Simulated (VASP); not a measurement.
# BaIrO3 (Pm-3m) in VASP: notebook

Runs on BaIrO3. Level: r2SCAN. Tasks: single point.

Everything below comes from runs of VASP 6.6.1. Logs are shortened: lines on timing, memory, paths and dates and some standing lists are left out, and cuts for length are marked.

**1. The cell of the first run**

It takes space group Pm-3m (No. 221, cubic). The conventional cell has a = 4.101 Å, b = 4.101 Å, c = 4.101 Å, α = 90.00°, β = 90.00°, γ = 90.00°. Within 2.7 Å of Ir (site symmetry m-3m) lie 6 O at 2.05 Å. Ba (site symmetry m-3m) has 12 O at 2.90 Å and 8 Ir at 3.55 Å within 3.8 Å. Within 2.7 Å of O (site symmetry 4/mmm) lie 2 Ir at 2.05 Å.

**2. Single point, r2SCAN, collinear spin**

The input, POSCAR:

```
BaIrO3
1.0
    4.1009000000      0.0000000000      0.0000000000
    0.0000000000      4.1009000000      0.0000000000
    0.0000000000      0.0000000000      4.1009000000
Ir Ba O
1 1 3
Direct
    0.0000000000      0.0000000000      0.0000000000
    0.5000000000      0.5000000000      0.5000000000
    0.5000000000      0.0000000000      0.0000000000
    0.0000000000      0.5000000000      0.0000000000
    0.0000000000      0.0000000000      0.5000000000
```

The input, INCAR.step1:

```
  PREC = Accurate
  ENCUT = 520
  ISMEAR = -1
  SIGMA = 0.03
  LREAL = F
  LASPH = T
  NELM = 150
  ISPIN = 2
  MAGMOM = 1.18 0 0 0 0
  NUPDOWN = 1.18
  LMAXMIX = 4
  NBANDS = 30
  GGA = PE
  ALGO = Normal
  EDIFF = 1E-4
  LWAVE = T
  LCHARG = F
```

The input, INCAR.step2:

```
  PREC = Accurate
  ENCUT = 520
  EDIFF = 1E-7
  ISMEAR = -1
  SIGMA = 0.03
  LREAL = F
  LASPH = T
  NELM = 150
  ALGO = Normal
  ISIF = 2
  LWAVE = F
  LCHARG = T
  ISPIN = 2
  MAGMOM = 1.18 0 0 0 0
  LORBIT = 11
  NUPDOWN = 1.18
  LMAXMIX = 4
  METAGGA = R2SCAN
  LMIXTAU = T
  LELF = T
  LVHAR = T
  NBANDS = 30
  ISTART = 1
```

The input, KPOINTS:

```
Automatic mesh
0
Gamma
  5 5 5
```

Potentials or basis: VASP PAW PBE potentials, release 64 (Ir, Ba_sv, O).

Run with:

```sh
> cat potpaw_PBE.64/Ir/POTCAR potpaw_PBE.64/Ba_sv/POTCAR potpaw_PBE.64/O/POTCAR > POTCAR
> cp INCAR.step1 INCAR
> mpirun -np 1 vasp_std > vasp.out
> cp INCAR.step2 INCAR
> mpirun -np 1 vasp_std > vasp.out
```

OUTCAR:

```text
PREC = Accurate
   ENCUT = 520
   EDIFF = 1E-7
   ISMEAR = -1
   LREAL = F
   LASPH = T
   NELM = 150
   ISIF = 2
   ISPIN = 2
   LORBIT = 11
   NUPDOWN = 1.18
   METAGGA = R2SCAN
   ISTART = 1

 ion  position               nearest neighbor table
   1  0.000  0.000  0.000-   3 2.05   4 2.05   5 2.05   5 2.05   4 2.05   3 2.05   2 3.55   2 3.55
                             2 3.55   2 3.55   2 3.55   2 3.55   2 3.55   2 3.55
   2  0.500  0.500  0.500-   3 2.90   4 2.90   5 2.90   3 2.90   4 2.90   3 2.90   5 2.90   3 2.90
                             4 2.90   5 2.90   4 2.90   5 2.90   1 3.55   1 3.55   1 3.55   1 3.55
   3  0.500  0.000  0.000-   1 2.05   1 2.05   2 2.90   2 2.90   2 2.90   2 2.90
   4  0.000  0.500  0.000-   1 2.05   1 2.05   2 2.90   2 2.90   2 2.90   2 2.90
   5  0.000  0.000  0.500-   1 2.05   1 2.05   2 2.90   2 2.90   2 2.90   2 2.90

  LATTYP: Found a simple cubic cell.
 ALAT       =     4.1009000000

  Lattice vectors:

 A1 = (   4.1009000000,   0.0000000000,   0.0000000000)
 A2 = (   0.0000000000,   4.1009000000,   0.0000000000)
 A3 = (   0.0000000000,   0.0000000000,   4.1009000000)

Analysis of symmetry for initial positions (statically):
=====================================================================
 Subroutine PRICEL returns:
 Original cell was already a primitive cell.

 Routine SETGRP: Setting up the symmetry group for a
 simple cubic supercell.

 Subroutine GETGRP returns: Found 48 space group operations
 (whereof 48 operations were pure point group operations)
 out of a pool of 48 trial point group operations.

The static configuration has the point symmetry O_h .

Analysis of symmetry for dynamics (positions and initial velocities):
=====================================================================
 Subroutine PRICEL returns:
 Original cell was already a primitive cell.

 Routine SETGRP: Setting up the symmetry group for a
 simple cubic supercell.

 Subroutine GETGRP returns: Found 48 space group operations
 (whereof 48 operations were pure point group operations)
 out of a pool of 48 trial point group operations.

The dynamic configuration has the point symmetry O_h .

Analysis of structural, dynamic, and magnetic symmetry:
=====================================================================
 Subroutine PRICEL returns:
 Original cell was already a primitive cell.

 Routine SETGRP: Setting up the symmetry group for a
 simple cubic supercell.

 Subroutine GETGRP returns: Found 48 space group operations
 (whereof 48 operations were pure point group operations)
 out of a pool of 48 trial point group operations.
[... 121 lines left out ...]
   LEPSILON=     F    determine dielectric tensor
   LRPA    =     F    only Hartree local field effects (RPA)
 spin polarized calculation
  energy-cutoff  :      520.00
  volume of cell :       68.97
 maximum number of plane-waves:      1875
   NGX = 15   NGY = 15   NGZ = 15

 number of electron      36.9999984 magnetization       1.1799999

 Free energy of the ion-electron system (eV)
  ---------------------------------------------------
  ext. energy  EPLUGINS =         0.00000000
  ---------------------------------------------------
  free energy    TOTEN  =      -105.00257996 eV

  energy without entropy =     -104.98782854  energy(sigma->0) =     -104.99520425

 E-fermi :   4.5009     XC(G=0): -11.8957

 val. band max:        4.4912924776   @ k =   0.4000   0.2000   0.2000
 cond. band min:       4.5806135593   @ k =   0.4000   0.2000   0.2000
 fundamental gap:      0.0893210817
 Fermi energy:         4.4785975270

 spin component 1

 k-point     1 :       0.0000    0.0000    0.0000
  band No.  band energies     occupation
      1     -22.8071      1.00000
      2     -15.6849      1.00000
      3     -14.9997      1.00000
      4     -14.9996      1.00000
      5      -7.5436      1.00000
      6      -7.5436      1.00000
[... 319 lines left out ...]
     29      17.5973      0.00000
     30      18.3765      0.00000
 Fermi energy:         4.5008911227

 spin component 2

 k-point     1 :       0.0000    0.0000    0.0000
  band No.  band energies     occupation
      1     -22.7960      1.00000
      2     -15.4396      1.00000
      3     -14.7267      1.00000
      4     -14.7267      1.00000
      5      -7.5294      1.00000
      6      -7.5294      1.00000
[... 319 lines left out ...]
     29      17.7412      0.00000
     30      18.5043      0.00000

------------------------ aborting loop because EDIFF is reached ----------------------------------------

  FORCE on cell =-STRESS in cart. coord.  units (eV):
  Direction    XX          YY          ZZ          XY          YZ          ZX
  --------------------------------------------------------------------------------------
  -------------------------------------------------------------------------------------
  Total       -2.1475514     -2.1475514     -2.1475514     -0.0000000     -0.0000000      0.0000000
  in kB      -49.8903574    -49.8903574    -49.8903574     -0.0000000     -0.0000000      0.0000000
  external PRESSURE =     -49.8903574 kB  Pullay stress =       0.0000000 kB

 VOLUME and BASIS-vectors are now :
 -----------------------------------------------------------------------------
  energy-cutoff  :      520.00
  volume of cell :       68.97
      direct lattice vectors                 reciprocal lattice vectors
     4.100900000  0.000000000  0.000000000     0.243848911  0.000000000  0.000000000
     0.000000000  4.100900000  0.000000000     0.000000000  0.243848911  0.000000000
     0.000000000  0.000000000  4.100900000     0.000000000  0.000000000  0.243848911

 POSITION                                       TOTAL-FORCE (eV/Angst)
 -----------------------------------------------------------------------------------
      0.00000      0.00000      0.00000         0.000000      0.000000      0.000000
      2.05045      2.05045      2.05045         0.000000      0.000000      0.000000
      2.05045      0.00000      0.00000         0.000000      0.000000      0.000000
      0.00000      2.05045      0.00000         0.000000      0.000000      0.000000
      0.00000      0.00000      2.05045         0.000000      0.000000      0.000000
 -----------------------------------------------------------------------------------
    total drift:                                0.000000     -0.000000      0.000000

  FREE ENERGIE OF THE ION-ELECTRON SYSTEM (eV)
  ---------------------------------------------------
  free  energy   TOTEN  =      -105.0025799612 eV

  energy  without entropy=     -104.9878285397  energy(sigma->0) =     -104.99520425

 total charge

# of ion       s       p       d       tot
------------------------------------------
    1        0.522   0.691   6.716   7.929
    2        2.011   5.650   0.257   7.918
    3        1.556   3.450   0.000   5.006
    4        1.556   3.450   0.000   5.006
    5        1.556   3.450   0.000   5.006
--------------------------------------------------
tot          7.201  16.691   6.973  30.865

 magnetization (x)

# of ion       s       p       d       tot
------------------------------------------
    1        0.004  -0.003   0.703   0.704
    2        0.001   0.006  -0.000   0.007
    3        0.003   0.130   0.000   0.133
    4        0.003   0.130   0.000   0.133
    5        0.003   0.130   0.000   0.133
--------------------------------------------------
tot          0.014   0.394   0.703   1.111
```

OSZICAR.step1:

```text
N       E                     dE             d eps       ncg     rms          rms(c)
DAV:   1     0.273671309437E+03    0.27367E+03   -0.17924E+04  1200   0.116E+03
DAV:   2    -0.194413947791E+02   -0.29311E+03   -0.27499E+03  1308   0.294E+02
DAV:   3    -0.398080371717E+02   -0.20367E+02   -0.19925E+02  1510   0.866E+01
DAV:   4    -0.404095093364E+02   -0.60147E+00   -0.59917E+00  1738   0.129E+01
DAV:   5    -0.404159127580E+02   -0.64034E-02   -0.64029E-02  1444   0.108E+00    0.323E+01
DAV:   6    -0.337510705470E+02    0.66648E+01   -0.25547E+01  1654   0.426E+01    0.223E+01
DAV:   7    -0.329566632089E+02    0.79441E+00   -0.40000E+00  1634   0.205E+01    0.112E+01
DAV:   8    -0.328682044242E+02    0.88459E-01   -0.46188E-01  1594   0.592E+00    0.632E+00
DAV:   9    -0.328804950288E+02   -0.12291E-01   -0.32387E-02  1584   0.136E+00    0.125E+00
DAV:  10    -0.328735393892E+02    0.69556E-02   -0.98201E-03  1404   0.112E+00    0.448E-01
DAV:  11    -0.328720367453E+02    0.15026E-02   -0.31909E-03  1640   0.510E-01    0.204E-01
DAV:  12    -0.328720753135E+02   -0.38568E-04   -0.46380E-04  1428   0.161E-01
   1 F= -.32872075E+02 E0= -.32862757E+02  d E =-.186358E-01  mag=     1.1800
```

It took 3.1 min on 1 thread of Intel Xeon 8259CL, shared host; peak memory 0.22 GiB.

What came out:

| Property | Result |
| --- | --- |
| Free energy | -105.0026 eV |
| Pressure | -5.0 GPa |
| Net moment | 1.18 μB per cell |
| Site moments | Ir +0.70; Ba +0.01; O +0.13 μB |
| Valence electrons inside the program's atomic spheres | Ir 7.93; Ba 7.92; O 5.01 |

Caveat: the cell stands under tension; the PAW data sets were made with another functional, which shifts forces and pressure a little; spin-orbit coupling is left out, which moves the levels of the heavy elements; the total moment is fixed, so each spin has its own Fermi level and the state may be an excited one.

(Continued in part 2 of 2.)
